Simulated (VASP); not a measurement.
# CoC23 (a cell with a defect) in VASP: a series of runs

Aim: see how the results for CoC23 (a cell with a defect) move with the level of theory and the settings. Levels: PBEsol, HSE06. Tasks: single point.

All numbers are computed with VASP 6.6.1; they aren't measurements. Logs are shortened: lines on timing, memory, paths and dates and some standing lists are left out, and cuts for length are marked.

## Step 1: The crystal as given

The cell holds a defect, 24 atoms: a = 7.566 Å, b = 5.044 Å, c = 5.044 Å, α = 60.00°, β = 60.00°, γ = 60.00°.

## Step 2: Single point, PBEsol, collinear spin, ferromagnetic start

INCAR

```
SYSTEM = CoC23
ALGO     = Normal         ! electronic algorithm
EDIFF    = 1E-5           ! SCF threshold, eV
ENCUT    = 450            ! plane-wave cutoff, eV
GGA      = PS             ! functional
ISIF     = 2              ! what is computed and relaxed
ISMEAR   = 0              ! smearing method
ISPIN    = 2              ! spin polarisation
ISYM     = 0            
KPAR     = 4            
LASPH    = .TRUE.         ! aspherical terms in the spheres
LCHARG   = .FALSE.        ! write CHGCAR
LMAXMIX  = 4              ! l up to which the mixer works
LORBIT   = 11             ! projections on sites
LREAL    = Auto         
LWAVE    = .FALSE.        ! write WAVECAR
MAGMOM   = 5 0 0 0 0 0 0 0 0 0 0 0 0 0 0 0 0 0 0 0 0 0 0 0 ! initial moments
NELM     = 120            ! most SCF steps
NUPDOWN  = 5              ! fixed moment
PREC     = Accurate       ! precision mode
SIGMA    = 0.03           ! smearing width, eV
```

KPOINTS

```
k-points
0
G
  3 4 4
  0 0 0
```

POSCAR

```
CoC23                                   
1.0
    0.0000000000      5.3503200000      5.3503200000
    3.5668800000      0.0000000000      3.5668800000
    3.5668800000      3.5668800000      0.0000000000
  Co              C             
     1    23
Direct
     0.9878476403487173    0.0049593300314125    0.0020533564427051
     0.0035531218769214    0.0002490914613678    0.4939023413346967
     0.0035119759204198    0.4970045869105120    0.9973360023087092
     0.0045597664325952    0.4965693937557836    0.4937867818091033
     0.3329417354921900    0.0020489777192848    0.9993164555465434
     0.3397686622370288    0.9978867889695974    0.4890088729895294
     0.3398835339681217    0.4916126669084846    0.9952607361898697
     0.3340070472018436    0.4997498337682955    0.4971031331500487
     0.6668460989475973    0.9981103504614416    0.9952743976210872
     0.6604394305660513    0.0015507457939518    0.5045111283555771
     0.6605393568058398    0.5071946290560274    0.9988435891809085
     0.6685462425686007    0.4988406453607014    0.4961136214343395
     0.0960992722090573    0.1374846704001351    0.1344344705618115
     0.1006174706154266    0.1348052187984143    0.5751741921716713
     0.1006626494907130    0.5780728217503295    0.1320277422294050
     0.0863583913126749    0.6235764843247006    0.6206150260927260
     0.4262285610627238    0.1169559607491584    0.1142733694979648
     0.4130178610639934    0.1245654894883434    0.6286209383897696
     0.4131250655906333    0.6313012836427109    0.1218882830357443
     0.4193009204562929    0.6228327960061945    0.6202436432212957
     0.7033031397034035    0.1493615921017358    0.1467034806224493
     0.7521534741612531    0.1252465824923577    0.6205238555485726
     0.7521155993572196    0.6233969479254817    0.1225353728357398
     0.7502899826106977    0.6242481121235713    0.6215672094297250
```

Potentials or basis: VASP PAW PBE potentials, release 64 (Co, C).

Launch:

```sh
> cat potpaw_PBE.64/Co/POTCAR potpaw_PBE.64/C/POTCAR > POTCAR
> mpirun -np 4 vasp_std > vasp.out
```

OUTCAR:

```text
SYSTEM = CoC23
   EDIFF = 1E-5
   ENCUT = 450
   GGA = PS
   ISIF = 2
   ISMEAR = 0
   ISPIN = 2
   ISYM = 0
   LASPH = .TRUE.
   LORBIT = 11
   LREAL = Auto
   NELM = 120
   NUPDOWN = 5
   PREC = Accurate

 ion  position               nearest neighbor table
   1  0.988  0.005  0.002-  21 1.76  13 1.76  14 1.76  15 1.76   9 2.46  11 2.51  10 2.51   3 2.52
                             2 2.52   4 2.52   4 2.52   2 2.53   3 2.53   5 2.60
   2  0.004  0.000  0.494-  13 1.49  14 1.50  16 1.55  22 1.55   1 2.52   1 2.53
   3  0.004  0.497  0.997-  13 1.49  15 1.50  16 1.55  23 1.55   1 2.52   1 2.53
   4  0.005  0.497  0.494-  15 1.50  14 1.50  16 1.55  24 1.57   1 2.52   1 2.52
   5  0.333  0.002  0.999-  13 1.47  17 1.52  18 1.53  19 1.53   1 2.60
   6  0.340  0.998  0.489-  14 1.48  17 1.54  20 1.55  18 1.55
   7  0.340  0.492  0.995-  15 1.48  17 1.54  20 1.54  19 1.55
   8  0.334  0.500  0.497-  16 1.53  20 1.54  18 1.55  19 1.55
   9  0.667  0.998  0.995-  17 1.49  21 1.50  23 1.54  22 1.54   1 2.46
  10  0.660  0.002  0.505-  21 1.49  18 1.53  24 1.55  22 1.55   1 2.51
  11  0.661  0.507  0.999-  21 1.49  19 1.53  24 1.55  23 1.55   1 2.51
  12  0.669  0.499  0.496-  24 1.54  23 1.54  22 1.54  20 1.54
  13  0.096  0.137  0.134-   5 1.47   2 1.49   3 1.49   1 1.76
  14  0.101  0.135  0.575-   6 1.48   2 1.50   4 1.50   1 1.76
  15  0.101  0.578  0.132-   7 1.48   3 1.50   4 1.50   1 1.76
  16  0.086  0.624  0.621-   8 1.53   4 1.55   2 1.55   3 1.55
  17  0.426  0.117  0.114-   9 1.49   5 1.52   7 1.54   6 1.54
  18  0.413  0.125  0.629-   5 1.53  10 1.53   8 1.55   6 1.55
  19  0.413  0.631  0.122-   5 1.53  11 1.53   8 1.55   7 1.55
  20  0.419  0.623  0.620-  12 1.54   8 1.54   7 1.54   6 1.55
  21  0.703  0.149  0.147-  10 1.49  11 1.49   9 1.50   1 1.76
  22  0.752  0.125  0.621-  12 1.54   9 1.54   2 1.55  10 1.55
  23  0.752  0.623  0.123-  12 1.54   9 1.54   3 1.55  11 1.55
  24  0.750  0.624  0.622-  12 1.54  11 1.55  10 1.55   4 1.57

IMPORTANT INFORMATION: All symmetrisations will be switched off!
NOSYMM: (Re-)initialisation of all symmetry stuff for point group C_1.

----------------------------------------------------------------------------------------

                                     Primitive cell

  volume of cell :     136.1403

  direct lattice vectors                    reciprocal lattice vectors
     0.000000000  5.350320000  5.350320000    -0.093452354  0.093452354  0.093452354
     3.566880000  0.000000000  3.566880000     0.140178531 -0.140178531  0.140178531
     3.566880000  3.566880000  0.000000000     0.140178531  0.140178531 -0.140178531

  length of vectors
     7.566495107  5.044330071  5.044330071     0.161864226  0.242796338  0.242796338

  position of ions in fractional coordinates (direct lattice)
     0.987847640  0.004959330  0.002053356
     0.003553122  0.000249091  0.493902341
     0.003511976  0.497004587  0.997336002
     0.004559766  0.496569394  0.493786782
     0.332941735  0.002048978  0.999316456
     0.339768662  0.997886789  0.489008873
[... 16 lines left out ...]
     0.752115599  0.623396948  0.122535373
     0.750289983  0.624248112  0.621567209

  ion indices of the primitive-cell ions
   primitive index   ion index
                 1           1
                 2           2
                 3           3
                 4           4
                 5           5
                 6           6
[... 16 lines left out ...]
                23          23
                24          24

----------------------------------------------------------------------------------------

 KPOINTS: k-points

Automatic generation of k-mesh.
 Grid dimensions read from file:
 generate k-points for:    3    4    4

 Generating k-lattice:

  Cartesian coordinates                     Fractional coordinates (reciprocal lattice)
    -0.031150785  0.031150785  0.031150785     0.333333333  0.000000000  0.000000000
     0.035044633 -0.035044633  0.035044633     0.000000000  0.250000000  0.000000000
     0.035044633  0.035044633 -0.035044633     0.000000000  0.000000000  0.250000000

  Length of vectors
     0.053954742  0.060699085  0.060699085

  Shift w.r.t. Gamma in fractional coordinates (k-lattice)
     0.000000000  0.000000000  0.000000000

 -----------------------------------------------------------------------------
|                                                                             |
|           W    W    AA    RRRRR   N    N  II  N    N   GGGG   !!!           |
|           W    W   A  A   R    R  NN   N  II  NN   N  G    G  !!!           |
|           W    W  A    A  R    R  N N  N  II  N N  N  G       !!!           |
|           W WW W  AAAAAA  RRRRR   N  N N  II  N  N N  G  GGG   !            |
[... 60 lines left out ...]
   ISPIN  =      2    spin polarized calculation?
   LNONCOLLINEAR =      F non collinear calculations
   LSORBIT =      F    spin-orbit coupling
   LASPH  =      T    aspherical Exc in radial PAW
   ENCUT  =  450.0 eV  33.07 Ry    5.75 a.u.  13.09  8.73  8.73*2*pi/ulx,y,z
   NELM   =    120;   NELMIN=  2; NELMDL= -5     # of ELM steps
   EDIFF  = 0.1E-04   stopping-criterion for ELM
   LREAL  =      T    real-space projection
   EDIFFG = 0.1E-03   stopping-criterion for IOM
   NSW    =      0    number of steps for IOM
   IBRION =     -1    ionic relax: 0-MD 1-quasi-New 2-CG
   NFREE  =      0    steps in history (QN), initial steepest desc. (CG)
   ISIF   =      2    stress and relaxation
   ISYM   =      0    0-nonsym 1-usesym 2-fastsym
   POTIM  = 0.5000    time-step for ionic-motion
   TEBEG  =    0.0;   TEEND  =   0.0 temperature during run
   PSTRESS=    0.0 pullay stress
   NELECT =     101.0000    total number of electrons
   NUPDOWN=       5.0000    fix difference up-down
   EMIN   =  10.00;   EMAX   =-10.00  energy-range for DOS
   EFERMI =   0.00;   METHOD = LEGACY
   ISMEAR =     0;   SIGMA  =   0.03  broadening in eV -4-tet -1-fermi 0-gaus
   EFERMI_NEDOS =   21; number of points for ismear=-14 and -15
   IALGO  =     38    algorithm
   IMIX   =      4    mixing-type and parameters
     AMIX     =   0.40;   BMIX     =  1.00
     AMIX_MAG =   1.60;   BMIX_MAG =  1.00
  volume/ion in A,a.u.               =       5.67        38.28
  Fermi-wavevector in a.u.,A,eV,Ry     =   1.482016  2.800605 29.883468  2.196373
  Thomas-Fermi vector in A             =   2.595855
   LORBIT       =     11    0 simple, 1 ext, 2 COOP (PROOUT), +10 PAW based schemes
   GGA     = PS    functional components
   LHFCALC =     F    Hartree Fock is set to
   AEXX    =    0.0000 exact exchange contribution
   IVDW    =     0    specifies the selected vdW correction
   LEPSILON=     F    determine dielectric tensor
   LRPA    =     F    only Hartree local field effects (RPA)
 spin polarized calculation
 Gauss-broadening in eV      SIGMA  =   0.03
  energy-cutoff  :      450.00
  volume of cell :      136.14
 maximum number of plane-waves:      2968
 NGX is ok and might be reduce to    54
   NGX = 27   NGY = 17   NGZ = 17

 number of electron     101.0000005 magnetization       5.0000000

 Free energy of the ion-electron system (eV)
  ---------------------------------------------------
  ext. energy  EPLUGINS =         0.00000000
  ---------------------------------------------------
  free energy    TOTEN  =      -217.14816558 eV

  energy without entropy =     -217.14781031  energy(sigma->0) =     -217.14798795

 E-fermi :   9.4387     XC(G=0): -13.6285

 val. band max:       13.4021819627   @ k =   0.0000   0.0000   0.0000
 cond. band min:       9.4625190191   @ k =   0.3333   0.0000   0.0000
 fundamental gap:     -3.9396629436
 Fermi energy:        13.5431834459

 spin component 1

 k-point     1 :       0.0000    0.0000    0.0000
  band No.  band energies     occupation
      1     -11.4324      1.00000
      2      -8.6474      1.00000
      3      -8.2094      1.00000
      4      -5.9438      1.00000
      5      -5.8132      1.00000
      6      -5.7972      1.00000
[... 1549 lines left out ...]
     61      17.7439      0.00000
     62      17.9720      0.00000

 [... further k-points ...]

 spin component 2

 k-point     1 :       0.0000    0.0000    0.0000
  band No.  band energies     occupation
      1     -11.2780      1.00000
      2      -8.4184      1.00000
      3      -8.0891      1.00000
      4      -5.7956      1.00000
      5      -5.6346      1.00000
      6      -5.5910      1.00000
[... 1549 lines left out ...]
     61      17.9305      0.00000
     62      18.1493      0.00000

 [... further k-points ...]

 [bands above 62 left out]

------------------------ aborting loop because EDIFF is reached ----------------------------------------

  FORCE on cell =-STRESS in cart. coord.  units (eV):
  Direction    XX          YY          ZZ          XY          YZ          ZX
  --------------------------------------------------------------------------------------
  -------------------------------------------------------------------------------------
  Total       25.3216838     23.8768348     23.8726962     -1.9582259      1.4483454     -1.9720318
  in kB      298.0001019    280.9962901    280.9475851    -23.0455257     17.0449591    -23.2080019
  external PRESSURE =     286.6479923 kB  Pullay stress =       0.0000000 kB

 VOLUME and BASIS-vectors are now :
 -----------------------------------------------------------------------------
  energy-cutoff  :      450.00
  volume of cell :      136.14
      direct lattice vectors                 reciprocal lattice vectors
     0.000000000  5.350320000  5.350320000    -0.093452354  0.093452354  0.093452354
     3.566880000  0.000000000  3.566880000     0.140178531 -0.140178531  0.140178531
     3.566880000  3.566880000  0.000000000     0.140178531  0.140178531 -0.140178531

 POSITION                                       TOTAL-FORCE (eV/Angst)
 -----------------------------------------------------------------------------------
      0.02501      5.29263      5.30299         0.135660     -0.246557     -0.248975
      1.76258      1.78070      0.01990         0.009981     -0.012280     -0.243309
      5.33013      3.57617      1.79155         0.001676     -0.227474     -0.012546
      3.53248      1.78567      1.79560         0.248220     -0.023287     -0.020386
      3.57175      5.34579      1.78865        -0.002615     -0.010159     -0.006646
      5.30358      3.56211      5.37721        -0.034939     -0.034690      0.033295
[... 16 lines left out ...]
      2.66065      4.46113      6.24764        -0.031745     -0.014230      0.014329
      4.44367      6.23135      6.24091         0.036657      0.021388      0.025596
 -----------------------------------------------------------------------------------
    total drift:                               -0.000493     -0.002023      0.001900

  FREE ENERGIE OF THE ION-ELECTRON SYSTEM (eV)
  ---------------------------------------------------
  free  energy   TOTEN  =      -217.1481655799 eV

  energy  without entropy=     -217.1478103117  energy(sigma->0) =     -217.14798795

 total charge

# of ion       s       p       d       tot
------------------------------------------
    1        0.731   1.049   7.412   9.192
    2        0.832   1.756   0.000   2.588
    3        0.832   1.756   0.000   2.588
    4        0.830   1.742   0.000   2.572
    5        0.839   1.790   0.000   2.629
    6        0.831   1.756   0.000   2.587
[... 16 lines left out ...]
   23        0.828   1.734   0.000   2.561
   24        0.825   1.721   0.000   2.546
--------------------------------------------------
tot         19.916  41.695   7.412  69.023

 magnetization (x)

# of ion       s       p       d       tot
------------------------------------------
    1        0.052   0.437   2.274   2.764
    2        0.003   0.039   0.000   0.042
    3        0.003   0.039   0.000   0.042
    4        0.003   0.038   0.000   0.041
    5        0.005   0.026   0.000   0.031
    6        0.001   0.008   0.000   0.008
[... 16 lines left out ...]
   23        0.003   0.019   0.000   0.023
   24        0.003   0.017   0.000   0.020
--------------------------------------------------
tot          0.173   1.820   2.274   4.267
```

Wall time 2.7 min (4 MPI ranks of Intel Xeon 6975P-C (Granite Rapids), shared host); peak memory 0.44 GiB.

What came out:

* Free energy: -217.1482 eV
* Largest force: 0.376 eV/Å
* Net moment: 5.00 μB per cell
* Site moments: Co +2.76; C +0.04, +0.03, +0.01, -0.00, +0.02, +0.27, +0.26, +0.10, +0.21 μB
* Valence electrons inside the program's atomic spheres: Co 9.19; C 2.59, 2.57, 2.63, 2.58, 2.61, 2.71, 2.69, 2.56, 2.62, 2.55

Forces in eV/Å, atoms in the order of the input:
```
Co   0.136 -0.247 -0.249
C    0.010 -0.012 -0.243
C    0.002 -0.227 -0.013
C    0.248 -0.023 -0.020
C   -0.003 -0.010 -0.007
C   -0.035 -0.035  0.033
C   -0.026  0.014 -0.042
C    0.045 -0.049 -0.041
C   -0.066 -0.051 -0.061
C    0.061 -0.029 -0.076
C    0.067 -0.083 -0.034
C    0.013 -0.019 -0.019
C   -0.064  0.121  0.116
C   -0.161  0.152  0.152
C   -0.167  0.151  0.150
C    0.003  0.018  0.007
C   -0.019  0.063  0.065
C   -0.005  0.054  0.022
C   -0.004  0.012  0.043
C   -0.016  0.035  0.040
C   -0.008  0.148  0.154
C   -0.018  0.009 -0.018
C   -0.032 -0.014  0.014
C    0.037  0.021  0.026
```

Caveat: the k mesh is coarse (spacing up to 0.38 Å⁻¹), so the values aren't converged; the cutoff is under 1.25 times the usual one of these potentials, so pressure, stress and relaxed cells hold a basis-set (Pulay) error; the pressure on the cell as given is tens of GPa; the PAW data sets were made with another functional, which shifts forces and pressure a little; the total moment is fixed, so each spin has its own Fermi level.

## Step 3: Single point, HSE06, collinear spin, ferromagnetic start

POSCAR is that of step 2.

INCAR.step1

```
SYSTEM = CoC23
ALGO     = Normal         ! electronic algorithm
EDIFF    = 1E-5           ! SCF threshold, eV
ENCUT    = 450            ! plane-wave cutoff, eV
GGA      = PE             ! functional
ISIF     = 2              ! what is computed and relaxed
ISMEAR   = 0              ! smearing method
ISPIN    = 2              ! spin polarisation
ISYM     = -1           
KPAR     = 2            
LASPH    = .TRUE.         ! aspherical terms in the spheres
LCHARG   = .FALSE.        ! write CHGCAR
LMAXMIX  = 4              ! l up to which the mixer works
LORBIT   = 11             ! projections on sites
LREAL    = Auto         
LWAVE    = .TRUE.         ! write WAVECAR
MAGMOM   = 5 0 0 0 0 0 0 0 0 0 0 0 0 0 0 0 0 0 0 0 0 0 0 0 ! initial moments
NELM     = 70             ! most SCF steps
NKRED    = 2            
NUPDOWN  = 5              ! fixed moment
PREC     = Accurate       ! precision mode
SIGMA    = 0.03           ! smearing width, eV
TIME     = 0.4
```

INCAR.step2

```
SYSTEM = CoC23
ALGO     = Damped         ! electronic algorithm
EDIFF    = 1E-4           ! SCF threshold, eV
ENCUT    = 450            ! plane-wave cutoff, eV
GGA      = PE             ! functional
HFSCREEN = 0.2            ! screening, 1/A
ISIF     = 2              ! what is computed and relaxed
ISMEAR   = 0              ! smearing method
ISPIN    = 2              ! spin polarisation
ISTART   = 1            
ISYM     = -1           
KPAR     = 2            
LASPH    = .TRUE.         ! aspherical terms in the spheres
LCHARG   = .FALSE.        ! write CHGCAR
LHFCALC  = .TRUE.         ! exact exchange
LMAXMIX  = 4              ! l up to which the mixer works
LORBIT   = 11             ! projections on sites
LREAL    = Auto         
LWAVE    = .FALSE.        ! write WAVECAR
MAGMOM   = 5 0 0 0 0 0 0 0 0 0 0 0 0 0 0 0 0 0 0 0 0 0 0 0 ! initial moments
NELM     = 70             ! most SCF steps
NKRED    = 2            
NUPDOWN  = 5              ! fixed moment
PREC     = Accurate       ! precision mode
PRECFOCK = Fast         
SIGMA    = 0.03           ! smearing width, eV
TIME     = 0.4
```

KPOINTS

```
k-points
0
G
  2 2 2
  0 0 0
```

Potentials or basis: VASP PAW PBE potentials, release 64 (Co, C).

Launch:

```sh
> cat potpaw_PBE.64/Co/POTCAR potpaw_PBE.64/C/POTCAR > POTCAR
> cp INCAR.step1 INCAR
> mpirun -np 4 vasp_std > vasp.out
> cp INCAR.step2 INCAR
> mpirun -np 4 vasp_std > vasp.out
```

Wall time 5.8 min (4 MPI ranks of Intel Xeon 6975P-C (Granite Rapids), shared host); peak memory 0.43 GiB.

It converged, with:

```yaml
Free_energy: -243.1152 eV
Largest_force: 0.416 eV/Å
Net_moment: 5.00 μB per cell
Site_moments: Co +2.97; C +0.03, +0.02, -0.00, -0.01, +0.01, +0.28, +0.09, +0.04, +0.22 μB
Valence_electrons_inside_the_program's_atomic_spheres: Co 9.19; C 2.60, 2.58, 2.64, 2.59, 2.62, 2.73, 2.71, 2.57, 2.63, 2.56
```

Forces on the atoms (eV/Å):
```
Co   0.156 -0.272 -0.274
C   -0.026  0.021 -0.084
C   -0.035 -0.068  0.021
C    0.101  0.018  0.021
C   -0.013  0.163  0.167
C   -0.171  0.009  0.173
C   -0.161  0.152  0.001
C   -0.028  0.036  0.044
C    0.081 -0.079 -0.090
C    0.073 -0.104 -0.070
C    0.080 -0.078 -0.111
C   -0.023  0.026  0.026
C    0.056  0.256  0.251
C   -0.279 -0.010  0.275
C   -0.286  0.274 -0.012
C    0.013  0.010 -0.002
C    0.018 -0.047 -0.045
C    0.036  0.020 -0.036
C    0.036 -0.047  0.007
C    0.067 -0.044 -0.038
C    0.185 -0.113 -0.106
C    0.057 -0.048 -0.028
C    0.041 -0.024 -0.042
C    0.021 -0.050 -0.045
```

Caveat: the k mesh is coarse (spacing up to 0.76 Å⁻¹), so the values aren't converged, least of all with exact exchange; the cutoff is under 1.25 times the usual one of these potentials, so pressure, stress and relaxed cells hold a basis-set (Pulay) error; the PAW data sets were made with another functional, which shifts forces and pressure a little; the total moment is fixed, so each spin has its own Fermi level.

(Part 1 of 2 ends here.)
